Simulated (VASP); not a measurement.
# CaMg in VASP: notebook, part 2 of 2

VASP 6.6.1. Earlier steps stand in the parts before.

### Step 6. Single point, r2SCAN

POSCAR reads:

```
CaMg
1.0
    4.0273720000      0.0000000000      0.0000000000
    0.0000000000      4.0273720000      0.0000000000
    0.0000000000      0.0000000000      3.8616240000
Ca Mg
1 1
Direct
    0.0000000000      0.0000000000      0.5000000000
    0.5049660175      0.5000000000      0.0000000000
```

INCAR.step1 reads:

```
  ALGO = Normal
  EDIFF = 1E-4
  ENCUT = 520
  GGA = PE
  ISMEAR = -1
  LASPH = True
  LCHARG = False
  LREAL = False
  LWAVE = True
  NBANDS = 13
  NELM = 60
  PREC = Accurate
  SIGMA = 0.1
```

INCAR.step2 reads:

```
  ALGO = Normal
  EDIFF = 1E-6
  ENCUT = 520
  ISIF = 2
  ISMEAR = -1
  ISTART = 1
  LASPH = True
  LCHARG = False
  LMIXTAU = True
  LREAL = False
  LWAVE = False
  METAGGA = R2SCAN
  NBANDS = 13
  NELM = 60
  PREC = Accurate
  SIGMA = 0.1
```

KPOINTS reads:

```
k-points
0
Gamma
  6 6 7
```

Potentials or basis: VASP PAW PBE potentials, release 64 (Ca_sv, Mg).

On the command line:

```bash
$ cat potpaw_PBE.64/Ca_sv/POTCAR potpaw_PBE.64/Mg/POTCAR > POTCAR
$ cp INCAR.step1 INCAR
$ mpirun -np 1 vasp_std > vasp.out
$ cp INCAR.step2 INCAR
$ mpirun -np 1 vasp_std > vasp.out
```

OUTCAR:

```text
EDIFF = 1E-6
   ENCUT = 520
   ISIF = 2
   ISMEAR = -1
   ISTART = 1
   LASPH = True
   LREAL = False
   METAGGA = R2SCAN
   NELM = 60
   PREC = Accurate

 ion  position               nearest neighbor table
   1  0.000  0.000  0.500-
   2  0.505  0.500  0.000-

  LATTYP: Found a simple tetragonal cell.
 ALAT       =     4.0273720000
 C/A-ratio  =     0.9588446262

  Lattice vectors:

 A1 = (   4.0273720000,   0.0000000000,   0.0000000000)
 A2 = (   0.0000000000,   4.0273720000,   0.0000000000)
 A3 = (   0.0000000000,   0.0000000000,   3.8616240000)

Analysis of symmetry for initial positions (statically):
=====================================================================
 Subroutine PRICEL returns:
 Original cell was already a primitive cell.

 Routine SETGRP: Setting up the symmetry group for a
 simple tetragonal supercell.

 Subroutine GETGRP returns: Found  4 space group operations
 (whereof  4 operations were pure point group operations)
 out of a pool of 16 trial point group operations.

The static configuration has the point symmetry C_2v.

Analysis of symmetry for dynamics (positions and initial velocities):
=====================================================================
 Subroutine PRICEL returns:
 Original cell was already a primitive cell.

 Routine SETGRP: Setting up the symmetry group for a
 simple tetragonal supercell.

 Subroutine GETGRP returns: Found  4 space group operations
 (whereof  4 operations were pure point group operations)
 out of a pool of 16 trial point group operations.

The dynamic configuration has the point symmetry C_2v.

 Subroutine INISYM returns: Found  4 space group operations
 (whereof  4 operations are pure point group operations),
 and found     1 'primitive' translations

----------------------------------------------------------------------------------------

                                     Primitive cell

  volume of cell :      62.6345

  direct lattice vectors                    reciprocal lattice vectors
     4.027372000  0.000000000  0.000000000     0.248300877  0.000000000  0.000000000
     0.000000000  4.027372000  0.000000000     0.000000000  0.248300877  0.000000000
     0.000000000  0.000000000  3.861624000     0.000000000  0.000000000  0.258958407

  length of vectors
     4.027372000  4.027372000  3.861624000     0.248300877  0.248300877  0.258958407

  position of ions in fractional coordinates (direct lattice)
     0.000000000  0.000000000  0.500000000
     0.504966018  0.500000000  0.000000000

  ion indices of the primitive-cell ions
   primitive index   ion index
                 1           1
                 2           2

----------------------------------------------------------------------------------------

 KPOINTS: k-points

Automatic generation of k-mesh.
 Grid dimensions read from file:
 generate k-points for:    6    6    7

 Generating k-lattice:

  Cartesian coordinates                     Fractional coordinates (reciprocal lattice)
     0.041383480  0.000000000  0.000000000     0.166666667  0.000000000  0.000000000
     0.000000000  0.041383480  0.000000000     0.000000000  0.166666667  0.000000000
     0.000000000  0.000000000  0.036994058     0.000000000  0.000000000  0.142857143

  Length of vectors
     0.041383480  0.041383480  0.036994058

  Shift w.r.t. Gamma in fractional coordinates (k-lattice)
     0.000000000  0.000000000  0.000000000

 Subroutine IBZKPT returns following result:
 ===========================================

 Found     64 irreducible k-points:

 Following reciprocal coordinates:
            Coordinates               Weight
  0.000000  0.000000  0.000000      1.000000
  0.166667  0.000000  0.000000      2.000000
  0.000000  0.166667  0.000000      2.000000
  0.333333  0.000000  0.000000      2.000000
  0.000000  0.333333  0.000000      2.000000
  0.500000  0.000000  0.000000      1.000000
[... 16 lines left out ...]
  0.000000  0.500000  0.142857      2.000000
  0.166667  0.166667  0.142857      8.000000
 [... further k-points ...]
   k-points           NKPTS =     64   k-points in BZ     NKDIM =     64   number of bands    NBANDS=     13
   number of dos      NEDOS =    301   number of ions     NIONS =      2
   total plane-waves  NPLWV =  27000
   dimension x,y,z NGX =    30 NGY =   30 NGZ =   30
   dimension x,y,z NGXF=    60 NGYF=   60 NGZF=   60
   ions per type =               1   1
   NGX,Y,Z   is equivalent  to a cutoff of  12.38, 12.38, 12.92 a.u.
   NGXF,Y,Z  is equivalent  to a cutoff of  24.77, 24.77, 25.83 a.u.
 SYSTEM =  unknown system
   PREC   = accura    normal or accurate (medium, high low for compatibility)
   ISTART =      1    job   : 0-new  1-cont  2-samecut
   ICHARG =      0    charge: 1-file 2-atom 10-const
   ISPIN  =      1    spin polarized calculation?
   LNONCOLLINEAR =      F non collinear calculations
   LSORBIT =      F    spin-orbit coupling
   LASPH  =      T    aspherical Exc in radial PAW
   ENCUT  =  520.0 eV  38.22 Ry    6.18 a.u.   7.49  7.49  7.18*2*pi/ulx,y,z
   NELM   =     60;   NELMIN=  2; NELMDL=  0     # of ELM steps
   EDIFF  = 0.1E-05   stopping-criterion for ELM
   LREAL  =      F    real-space projection
   EDIFFG = 0.1E-04   stopping-criterion for IOM
   NSW    =      0    number of steps for IOM
   IBRION =     -1    ionic relax: 0-MD 1-quasi-New 2-CG
   NFREE  =      0    steps in history (QN), initial steepest desc. (CG)
   ISIF   =      2    stress and relaxation
   ISYM   =      2    0-nonsym 1-usesym 2-fastsym
   POTIM  = 0.5000    time-step for ionic-motion
   TEBEG  =    0.0;   TEEND  =   0.0 temperature during run
   PSTRESS=    0.0 pullay stress
   NELECT =      12.0000    total number of electrons
   NUPDOWN=      -1.0000    fix difference up-down
   EMIN   =  10.00;   EMAX   =-10.00  energy-range for DOS
   EFERMI =   0.00;   METHOD = LEGACY
   ISMEAR =    -1;   SIGMA  =   0.10  broadening in eV -4-tet -1-fermi 0-gaus
   EFERMI_NEDOS =   21; number of points for ismear=-14 and -15
   IALGO  =     38    algorithm
   IMIX   =      4    mixing-type and parameters
     AMIX     =   0.40;   BMIX     =  1.00
     AMIX_MAG =   1.60;   BMIX_MAG =  1.00
  volume/ion in A,a.u.               =      31.32       211.34
  Fermi-wavevector in a.u.,A,eV,Ry     =   0.943765  1.783458 12.118618  0.890693
  Thomas-Fermi vector in A             =   2.071505
   LORBIT       =      0    0 simple, 1 ext, 2 COOP (PROOUT), +10 PAW based schemes
   METAGGA = R2SCAN    functional components
   LHFCALC =     F    Hartree Fock is set to
   AEXX    =    0.0000 exact exchange contribution
   IVDW    =     0    specifies the selected vdW correction
   LEPSILON=     F    determine dielectric tensor
   LRPA    =     F    only Hartree local field effects (RPA)
 non-spin polarized calculation
  energy-cutoff  :      520.00
  volume of cell :       62.63
 maximum number of plane-waves:      1706
 NGX is ok and might be reduce to    30
   NGX = 15   NGY = 15   NGZ = 15

 number of electron      12.0000000 magnetization

 Free energy of the ion-electron system (eV)
  ---------------------------------------------------
  ext. energy  EPLUGINS =         0.00000000
  ---------------------------------------------------
  free energy    TOTEN  =       -11.35954855 eV

  energy without entropy =      -11.31233466  energy(sigma->0) =      -11.33594161

 E-fermi :   2.1676     XC(G=0):  -8.6573

 val. band max:        2.1445623133   @ k =   0.3333   0.3333   0.2857
 cond. band min:       2.2077866784   @ k =   0.1667   0.1667   0.2857
 fundamental gap:      0.0632243652
 Fermi energy:         2.1675998534

 k-point     1 :       0.0000    0.0000    0.0000
  band No.  band energies     occupation
      1     -41.1006      2.00000
      2     -21.1951      2.00000
      3     -21.1951      2.00000
      4     -21.1931      2.00000
      5      -3.2760      2.00000
      6       3.3205      0.00002
      7       3.4263      0.00001
      8       6.1612      0.00000
      9       6.1639      0.00000
     10       6.3201      0.00000
     11       6.4782      0.00000
     12       6.4785      0.00000
     13       7.0101      0.00000
[... 354 lines left out ...]
  band No.  band energies     occupation
      1     -41.0978      2.00000
      2     -21.2091      2.00000
      3     -21.2072      2.00000
      4     -21.2071      2.00000
      5      -2.4673      2.00000
      6       2.8109      0.00321
      7       3.0558      0.00028
      8       4.4451      0.00000
      9       5.4450      0.00000
     10       5.6032      0.00000
     11       7.2833      0.00000
     12       7.3979      0.00000
     13       7.8084      0.00000

 [... further k-points ...]

------------------------ aborting loop because EDIFF is reached ----------------------------------------

  FORCE on cell =-STRESS in cart. coord.  units (eV):
  Direction    XX          YY          ZZ          XY          YZ          ZX
  --------------------------------------------------------------------------------------
  -------------------------------------------------------------------------------------
  Total       -0.0160588     -0.0145889      0.1049439      0.0000000      0.0000000      0.0000000
  in kB       -0.4107821     -0.3731819      2.6844450      0.0000000      0.0000000      0.0000000
  external PRESSURE =       0.6334937 kB  Pullay stress =       0.0000000 kB

 VOLUME and BASIS-vectors are now :
 -----------------------------------------------------------------------------
  energy-cutoff  :      520.00
  volume of cell :       62.63
      direct lattice vectors                 reciprocal lattice vectors
     4.027372000  0.000000000  0.000000000     0.248300877  0.000000000  0.000000000
     0.000000000  4.027372000  0.000000000     0.000000000  0.248300877  0.000000000
     0.000000000  0.000000000  3.861624000     0.000000000  0.000000000  0.258958407

 POSITION                                       TOTAL-FORCE (eV/Angst)
 -----------------------------------------------------------------------------------
      0.00000      0.00000      1.93081         0.049098      0.000000      0.000000
      2.03369      2.01369      0.00000        -0.049098      0.000000      0.000000
 -----------------------------------------------------------------------------------
    total drift:                                0.000131      0.000000      0.000000

  FREE ENERGIE OF THE ION-ELECTRON SYSTEM (eV)
  ---------------------------------------------------
  free  energy   TOTEN  =       -11.3595485492 eV

  energy  without entropy=      -11.3123346622  energy(sigma->0) =      -11.33594161
```

Run time: 87 s. Hardware: 1 thread of Intel Xeon Platinum 8488C (Sapphire Rapids), shared host; peak memory 0.21 GiB.

What came out:

```yaml
Free_energy: -11.3595 eV
Pressure: 0.1 GPa
Largest_force: 0.049 eV/Å
Band_gap_on_the_k_mesh: zero (bands 6 and 7 overlap by 1.70 eV)
```

Forces on the atoms (eV/Å):
```
Ca   0.049  0.000  0.000
Mg  -0.049  0.000  0.000
```

Stress tensor (GPa, compression positive):
```
-0.04  0.00  0.00
 0.00 -0.04  0.00
 0.00  0.00  0.27
```

Levels at points of the mesh, in eV from the Fermi level:
```csv
k point,band 2,band 3,band 4,band 5,band 6,band 7,band 8,band 9,band 10,band 11
"(0.00, 0.00, 0.00)",-23.36,-23.36,-23.36,-5.44,1.15,1.26,3.99,4.00,4.15,4.31
"(0.50, 0.00, 0.00)",-23.43,-23.36,-23.36,-3.21,-2.61,2.03,2.45,2.88,4.47,4.91
"(0.00, 0.50, 0.00)",-23.43,-23.36,-23.36,-3.21,-2.61,2.03,2.45,2.88,4.47,4.91
"(0.50, 0.50, 0.00)",-23.42,-23.42,-23.35,-2.00,-0.54,-0.54,0.37,3.40,3.40,4.96
```

Caveat: the PAW data sets were made with another functional, which shifts forces and pressure a little.
